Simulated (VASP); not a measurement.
**MgRe2: accuracy against cost in the speed settings and SCF threshold**

Aim: find what the speed settings and SCF threshold change for MgRe2, and what they cost. The atoms are off their equilibrium sites, so that forces can be compared too. The series runs use PBE, on a cell relaxed with PBE. The speed settings tried: KPAR = 1, NCORE = 1; KPAR = 1, NCORE = 2; KPAR = 1, NCORE = 8; KPAR = 2, NCORE = 1; KPAR = 2, NCORE = 4; KPAR = 8, NCORE = 1; LREAL = Auto; NSIM = 1; NSIM = 8; ALGO = Fast; ISYM = 0; PREC = Normal; LPLANE = .FALSE.. The SCF threshold tried: EDIFF = 0.01; EDIFF = 0.001; EDIFF = 1E-04; EDIFF = 1E-05; EDIFF = 1E-06; EDIFF = 1E-08. The cell is invented: it takes the structure of a Materials Project entry for MgPt2 (space group 189 there), with some of its atoms replaced by other elements, volume scaled by an estimate. It may not be a known or stable phase.

Calculated with VASP 6.6.1; PBE; plane waves and PAW (Re, Mg); invented cell.

## (1) Starting point

Before any relaxation, the start is as follows. It takes space group P-62m (No. 189, hexagonal). The conventional cell has a = 4.908 Å, b = 4.908 Å, c = 4.575 Å, α = 90.00°, β = 90.00°, γ = 120.00°. Nearest to Re lie 6 Re at 2.81 Å and 6 Mg at 2.83 Å. Nearest to Re lie 4 Mg at 2.81 Å and 8 Re at 2.81 to 2.84 Å. Mg has 9 Re at 2.81 to 2.83 Å and 3 Mg at 2.83 Å nearest. It derives from MgPt2. it takes the structure of a Materials Project entry for MgPt2 (space group 189 there), with some of its atoms replaced by other elements, volume scaled by an estimate. Farther neighbours are not listed.

## (2) Rough relaxation of the start cell

The start is only an estimate, so a cheap relaxation brings it near a minimum before any careful run. PBE, the usual starting point, adds the gradient of the density.

INCAR

```
SYSTEM = MgRe2
PREC = Normal
ENCUT = 400
EDIFF = 1E-05
NELM = 60
ISMEAR = -1
SIGMA = 0.05
LREAL = .FALSE.
ALGO = Fast
GGA = PE
NBANDS = 22
LORBIT = 11
LWAVE = .FALSE.
LCHARG = .FALSE.
KPAR = 8
IBRION = 2
NSW = 40
ISIF = 3
EDIFFG = -0.04
```

POSCAR

```
MgRe2
1.0
    4.9083000000      0.0000000000      0.0000000000
   -2.4541500000      4.2507120000      0.0000000000
    0.0000000000      0.0000000000      4.5747870000
Re Mg
4 2
Direct
    0.0000000000      0.0000000000      0.5000000000
    0.0000000000      0.3338172000      0.0000000000
    0.3338172000      0.0000000000      0.0000000000
    0.6661828000      0.6661828000      0.0000000000
    0.3333333300      0.6666666700      0.5000000000
    0.6666666700      0.3333333300      0.5000000000
```

KPOINTS

```
Automatic mesh
0
Gamma
4 4 4
0 0 0
```

The projector-augmented-wave data sets are Re and Mg (PBE family, release 64).

Command:

```bash
$ mpirun -np 8 vasp_std
```

The log of the run:

```text
[banner, memory and clock lines left out]
running    8 mpi-ranks, on    1 nodes
 distrk:  each k-point on    1 cores,    8 groups
 distr:  one band on    1 cores,    1 groups

 POSCAR found type information on POSCAR ReMg
 POSCAR found :  2 types and       6 ions
|                                                                             |
|           W    W    AA    RRRRR   N    N  II  N    N   GGGG   !!!           |
|           W    W   A  A   R    R  NN   N  II  NN   N  G    G  !!!           |
|           W    W  A    A  R    R  N N  N  II  N N  N  G       !!!           |
|           W WW W  AAAAAA  RRRRR   N  N N  II  N  N N  G  GGG   !            |
|           WW  WW  A    A  R   R   N   NN  II  N   NN  G    G                |
|           W    W  A    A  R    R  N    N  II  N    N   GGGG   !!!           |
|                                                                             |
|     For optimal performance we recommend to set                             |
|       NCORE = 2 up to number-of-cores-per-socket                            |
|     NCORE specifies how many cores store one orbital (NPAR=cpu/NCORE).      |
|     This setting can greatly improve the performance of VASP for DFT.       |
|     The default, NCORE=1 might be grossly inefficient on modern             |
|     multi-core architectures or massively parallel machines. Do your        |
|     Unfortunately you need to use the default for GW and RPA                |
|     calculations (for HF NCORE is supported but not extensively tested      |
|     yet).                                                                   |
|                                                                             |

 LDA part: xc-table for (Slater+PW92), standard interpolation
 POSCAR, INCAR and KPOINTS ok, starting setup
 FFT: planning ... GRIDC
 FFT: planning ... GRID_SOFT
 FFT: planning ... GRID
 WAVECAR not read
 entering main loop
       N       E                     dE             d eps       ncg     rms          rms(c)
DAV:   1     0.116229993733E+03    0.11623E+03   -0.11427E+04  1056   0.147E+03
DAV:   2    -0.315570841733E+02   -0.14779E+03   -0.13755E+03  1018   0.711E+02
DAV:   3    -0.502296379590E+02   -0.18673E+02   -0.15180E+02   920   0.242E+02
DAV:   4    -0.535509902466E+02   -0.33214E+01   -0.30123E+01  1016   0.672E+01
DAV:   5    -0.538713941754E+02   -0.32040E+00   -0.30050E+00   968   0.151E+01    0.466E+01
RMM:   6    -0.506000704506E+02    0.32713E+01   -0.12579E+00   549   0.468E+01    0.119E+01
RMM:   7    -0.507059683997E+02   -0.10590E+00   -0.13672E+01   725   0.372E+01    0.413E+00
RMM:   8    -0.506341210934E+02    0.71847E-01   -0.13191E+00   686   0.147E+01    0.180E+00
RMM:   9    -0.506174029928E+02    0.16718E-01   -0.56909E-01   726   0.568E+00    0.178E+00
RMM:  10    -0.505849650302E+02    0.32438E-01   -0.20020E-01   728   0.382E+00    0.453E-01
RMM:  11    -0.505891930417E+02   -0.42280E-02   -0.89325E-02   752   0.179E+00    0.215E-01
RMM:  12    -0.505919442374E+02   -0.27512E-02   -0.29796E-02   802   0.748E-01    0.843E-02
RMM:  13    -0.505930584902E+02   -0.11143E-02   -0.12136E-02   768   0.549E-01    0.541E-02
RMM:  14    -0.505937686027E+02   -0.71011E-03   -0.70562E-03   795   0.216E-01    0.115E-02
RMM:  15    -0.505940843067E+02   -0.31570E-03   -0.31094E-03   504   0.188E-01    0.245E-02
RMM:  16    -0.505942765971E+02   -0.19229E-03   -0.18841E-03   489   0.183E-01    0.318E-02
RMM:  17    -0.505943999314E+02   -0.12333E-03   -0.12137E-03   440   0.216E-01    0.419E-02
RMM:  18    -0.505944710737E+02   -0.71142E-04   -0.69589E-04   452   0.255E-01    0.275E-02
RMM:  19    -0.505945275941E+02   -0.56520E-04   -0.55846E-04   472   0.270E-01    0.330E-02
RMM:  20    -0.505945611270E+02   -0.33533E-04   -0.32644E-04   474   0.240E-01    0.884E-03
RMM:  21    -0.505945884769E+02   -0.27350E-04   -0.27005E-04   437   0.227E-01    0.188E-02
RMM:  22    -0.505946030722E+02   -0.14595E-04   -0.14101E-04   411   0.226E-01    0.626E-03
RMM:  23    -0.505946172489E+02   -0.14177E-04   -0.13939E-04   404   0.229E-01    0.119E-02
RMM:  24    -0.505946257625E+02   -0.85136E-05   -0.82041E-05   393   0.204E-01
   1 F= -.50594626E+02 E0= -.50574573E+02  d E =-.505946E+02
 curvature:   0.00 expect dE= 0.000E+00 dE for cont linesearch  0.000E+00
 trial: gam= 0.00000 g(F)=  0.351E-01 g(S)=  0.477E+00 ort = 0.000E+00 (trialstep = 0.100E+01)
 search vector abs. value=  0.512E+00
 bond charge predicted
       N       E                     dE             d eps       ncg     rms          rms(c)
DAV:   1    -0.511222787940E+02   -0.52766E+00   -0.11791E+02   624   0.519E+02    0.293E+01
RMM:   2    -0.503178731844E+02    0.80441E+00   -0.90282E-01   548   0.424E+01    0.551E+00
RMM:   3    -0.502805914678E+02    0.37282E-01   -0.23244E+00   718   0.195E+01    0.327E+00
RMM:   4    -0.502885908747E+02   -0.79994E-02   -0.19094E-01   703   0.435E+00    0.121E+00
RMM:   5    -0.502835795628E+02    0.50113E-02   -0.42283E-02   710   0.219E+00    0.464E-01
RMM:   6    -0.502838101211E+02   -0.23056E-03   -0.18165E-02   754   0.878E-01    0.192E-01
RMM:   7    -0.502845485531E+02   -0.73843E-03   -0.62651E-03   757   0.435E-01    0.102E-01
RMM:   8    -0.502848138044E+02   -0.26525E-03   -0.17789E-03   767   0.193E-01    0.421E-02
RMM:   9    -0.502849019690E+02   -0.88165E-04   -0.76233E-04   603   0.125E-01    0.281E-02
RMM:  10    -0.502849192482E+02   -0.17279E-04   -0.15553E-04   437   0.121E-01    0.209E-02
RMM:  11    -0.502849282007E+02   -0.89525E-05   -0.89281E-05   400   0.189E-01
   2 F= -.50284928E+02 E0= -.50267119E+02  d E =0.309698E+00
[...]
3 F= -.50682183E+02 E0= -.50662707E+02  d E =-.875569E-01
[...]
4 F= -.50682271E+02 E0= -.50662784E+02  d E =-.876448E-01
[...]
5 F= -.50682220E+02 E0= -.50662752E+02  d E =-.875943E-01
[...]
6 F= -.50688683E+02 E0= -.50669110E+02  d E =-.646282E-02
[...]
7 F= -.50688966E+02 E0= -.50669367E+02  d E =-.674579E-02
[...]
8 F= -.50688989E+02 E0= -.50669389E+02  d E =-.676925E-02
 curvature:  -0.50 expect dE=-0.596E-03 dE for cont linesearch -0.236E-04
 ZBRENT: increasing intervall
 opt :   1.0963  next Energy=   -50.689045 (dE=-0.683E-02)
 bond charge predicted
       N       E                     dE             d eps       ncg     rms          rms(c)
DAV:   1    -0.506890097797E+02   -0.17149E-04   -0.37643E-03   876   0.802E-01    0.289E-02
RMM:   2    -0.506889990561E+02    0.10724E-04   -0.86543E-06   323   0.255E-01    0.271E-02
RMM:   3    -0.506889995109E+02   -0.45479E-06   -0.25854E-05   359   0.308E-01
   9 F= -.50689000E+02 E0= -.50669390E+02  d E =-.677949E-02
 curvature:  -1.18 expect dE=-0.102E-02 dE for cont linesearch -0.519E-06
 trial: gam= 0.03779 g(F)=  0.101E-04 g(S)=  0.855E-03 ort =-0.733E-04 (trialstep = 0.914E+00)
 search vector abs. value=  0.877E-03
 reached required accuracy - stopping structural energy minimisation
```

Run time: 15 s. Hardware: 8 MPI ranks of AMD EPYC 7R43, shared host; peak memory 1.1 GiB; 1.9 min of CPU time.

Lines that name or quote the potential files are left out of all logs, and their timing lines are given in words.

Parts of OUTCAR (step 2):

```text
ion  position               nearest neighbor table
   1  0.000  0.000  0.500-   2 2.81   4 2.81   2 2.81   4 2.81   3 2.81   3 2.81   5 2.83   6 2.83
                             5 2.83   6 2.83   6 2.83   5 2.83
   2  0.000  0.334  0.000-   5 2.81   5 2.81   6 2.81   6 2.81   1 2.81   1 2.81   3 2.83   3 2.83
                             4 2.83   4 2.83   4 2.84   3 2.84
   3  0.334  0.000  0.000-   5 2.81   5 2.81   6 2.81   6 2.81   1 2.81   1 2.81   4 2.83   2 2.83
                             2 2.83   4 2.83   2 2.84   4 2.84
   4  0.666  0.666  0.000-   6 2.81   6 2.81   5 2.81   5 2.81   1 2.81   1 2.81   3 2.83   3 2.83
                             2 2.83   2 2.83   2 2.84   3 2.84
   5  0.333  0.667  0.500-   3 2.81   3 2.81   2 2.81   2 2.81   4 2.81   4 2.81   6 2.83   1 2.83
                             6 2.83   1 2.83   1 2.83   6 2.83
   6  0.667  0.333  0.500-   3 2.81   3 2.81   4 2.81   4 2.81   2 2.81   2 2.81   5 2.83   1 2.83
                             5 2.83   1 2.83   1 2.83   5 2.83

  LATTYP: Found a hexagonal cell.
 ALAT       =     4.9083000000
 C/A-ratio  =     0.9320512194

 Subroutine GETGRP returns: Found 12 space group operations
 (whereof 12 operations were pure point group operations)

The static configuration has the point symmetry D_3h.

 Found     12 irreducible k-points:

   k-points           NKPTS =     12   k-points in BZ     NKDIM =     12   number of bands    NBANDS=     22

   dimension x,y,z NGX =    24 NGY =   24 NGZ =   24
   dimension x,y,z NGXF=    48 NGYF=   48 NGZF=   48

   ENCUT  =  400.0 eV  29.40 Ry    5.42 a.u.   8.00  8.00  7.46*2*pi/ulx,y,z

   NELECT =      32.0000    total number of electrons

 k-points in reciprocal lattice and weights: Automatic mesh
   0.00000000  0.00000000  0.00000000       0.016
   0.25000000  0.00000000  0.00000000       0.094
   0.50000000  0.00000000  0.00000000       0.047
   0.25000000  0.25000000  0.00000000       0.094
   0.00000000  0.00000000  0.25000000       0.031
   0.25000000  0.00000000  0.25000000       0.188
   0.50000000  0.00000000  0.25000000       0.094
   0.25000000  0.25000000  0.25000000       0.188
   0.00000000  0.00000000  0.50000000       0.016
   0.25000000  0.00000000  0.50000000       0.094
   0.50000000  0.00000000  0.50000000       0.047
   0.25000000  0.25000000  0.50000000       0.094

 average (electrostatic) potential at core
       1 -40.6469       2 -40.8642       3 -40.8642       4 -40.8642       5 -34.0087
       6 -34.0087

 E-fermi :   6.4209

 k-point     1 :       0.0000    0.0000    0.0000
  band No.  band energies     occupation
    ...
     11       4.1605      2.00000
     12       4.1605      2.00000
     13       5.2511      2.00000
     14       5.2511      2.00000
     15       6.0145      1.99941
     16       6.9437      0.00006
     17       6.9437      0.00006
     18       7.0985      0.00000
     19       7.0985      0.00000
     20       7.1006      0.00000
    ...

 k-point     2 :       0.2500    0.0000    0.0000
  band No.  band energies     occupation
    ...
     12       4.6714      2.00000
     13       4.7214      2.00000
     14       4.9666      2.00000
     15       5.9640      1.99978
     16       6.3990      1.21570
     17       6.7298      0.00414
     18       6.8634      0.00029
     19       7.0441      0.00001
     20       7.6324      0.00000
     21       8.2089      0.00000
    ...

 k-point     3 :       0.5000    0.0000    0.0000
  band No.  band energies     occupation
    ...
     11       3.6915      2.00000
     12       4.5407      2.00000
     13       4.7045      2.00000
     14       5.4690      2.00000
     15       5.6952      2.00000
     16       6.5226      0.23115
     17       6.7889      0.00127
     18       7.3479      0.00000
     19       7.9948      0.00000
     20       8.0069      0.00000
    ...

  Total        0.2304119      0.2304119      0.0129710     -0.0000000      0.0000000      0.0000000
  in kB        4.0014948      4.0014939      0.2252631     -0.0000000      0.0000000      0.0000000
  external PRESSURE =       2.7427506 kB  Pullay stress =       0.0000000 kB

  energy-cutoff  :      400.00
  volume of cell :       92.26
      direct lattice vectors                 reciprocal lattice vectors
     4.837583572  0.000000000  0.000000000     0.206714775  0.119346844 -0.000000000
    -2.418791786  4.189469798  0.000000000    -0.000000000  0.238693689 -0.000000000
     0.000000000  0.000000000  4.552036231    -0.000000000 -0.000000000  0.219681907

 POSITION                                       TOTAL-FORCE (eV/Angst)
 -----------------------------------------------------------------------------------
      0.00000      0.00000      2.27602         0.000000      0.000000     -0.000000
      4.04065      1.38033      0.00000         0.004179     -0.007238     -0.000000
      1.59387      0.00000      0.00000        -0.008358      0.000000     -0.000000
      1.62186      2.80914      4.55204         0.004179      0.007238      0.000000
     -0.00000      2.79298      2.27602        -0.000000      0.000000     -0.000000
      2.41879      1.39649      2.27602         0.000000      0.000000     -0.000000
 -----------------------------------------------------------------------------------
    total drift:                                0.000008      0.000016      0.000001

  FREE ENERGIE OF THE ION-ELECTRON SYSTEM (eV)
  ---------------------------------------------------
  free  energy   TOTEN  =       -50.6889995109 eV

  energy  without entropy=      -50.6497799049  energy(sigma->0) =      -50.66938971

 reached required accuracy - stopping structural energy minimisation

 total charge
# of ion       s       p       d       tot
------------------------------------------
    1        0.592   0.530   4.818   5.939
    2        0.609   0.570   4.745   5.923
    3        0.609   0.570   4.745   5.923
    4        0.609   0.570   4.745   5.923
    5        0.221   0.227   0.047   0.495
    6        0.221   0.227   0.047   0.495
--------------------------------------------------
tot          2.860   2.693  19.145  24.698

[... 3 further parts left out ...]
```

The k-mesh is coarse for a metal. This relaxation is a rough one on cheap settings, only to bring the start near its minimum. The data set Re keeps the semicore shell frozen, which is cheaper and a little less accurate. The run keeps the 12 symmetry operations of its start, so it cannot find a distortion of lower symmetry.

Step by step:

```csv
step,energy less that of the first step (eV),largest force (eV/Å),pressure (GPa),volume (Å³)
1,0.0000,0.4924,-7.40,95.45
2,0.3097,0.4269,20.58,85.65
3,-0.0876,0.2771,0.19,92.17
4,-0.0876,0.2625,0.26,92.10
5,-0.0876,0.2436,0.39,92.00
6,-0.0941,0.0577,0.34,92.20
7,-0.0943,0.0167,0.31,92.24
8,-0.0944,0.0292,0.32,92.25
9,-0.0944,0.0084,0.27,92.26
```

```csv
"conventional cell, symmetrised",before,after,change
a (Å),4.908,4.838,-1.4 %
b (Å),4.908,4.838,-1.4 %
c (Å),4.575,4.552,-0.5 %
volume (Å³/atom),15.91,15.38,-3.3 %
```

The atoms that moved most (Å, as changes of fractional coordinates times the final cell):

```csv
atom,dx,dy,dz,length
Re3,-0.021,0.000,0.000,0.021
Re2,0.010,-0.018,0.000,0.021
Re4,0.010,0.018,0.000,0.021
```

Final coordinates:

```cif
data_structure
_symmetry_space_group_name_H-M 'P 1'
_symmetry_Int_Tables_number 1
_cell_length_a 4.8376
_cell_length_b 4.8376
_cell_length_c 4.5520
_cell_angle_alpha 90.000
_cell_angle_beta 90.000
_cell_angle_gamma 120.000
_cell_volume 92.26
loop_
_atom_site_label
_atom_site_type_symbol
_atom_site_fract_x
_atom_site_fract_y
_atom_site_fract_z
_atom_site_occupancy
Re1 Re 0.00000 0.00000 0.50000 1
Re2 Re 0.00000 0.32948 0.00000 1
Re3 Re 0.32948 0.00000 0.00000 1
Re4 Re 0.67052 0.67052 0.00000 1
Mg5 Mg 0.33333 0.66667 0.50000 1
Mg6 Mg 0.66667 0.33333 0.50000 1
```

Numbers from this step:

```yaml
electrons: 32
bands: 22
irreducible_k_points: 12
symmetry_operations: 12
free_energy_toten: -50.6890 eV
energy_at_zero_smearing: -50.6694 eV
fermi_energy: 6.421 eV
pressure: 0.2743 GPa
metallic: yes
scf_cycles_over_all_ionic_steps: 70
```

It ends with a largest force of 0.008 eV/Å and a pressure of 0.27 GPa.

(Part 1 of 5 ends here.)

[Lines on the potential files, build, host, timing and source positions are cut from VASP's logs without a mark.]

[Logs are printed without paths, hosts, clocks, repeated set-up lines and the standing remarks that a program may print on its own settings, such as how far it seeks lower states.]

[Hosts, paths, dates, database ids (printed as entryN), source tags and the programs' standing remarks are cut or masked in the printed files.]

[A measured line is paired with the nearest computed mode of its activity, which favours agreement.]

[In band tables of VASP the shares of atoms and orbitals are scaled to a sum of 1 inside the atoms' spheres.]
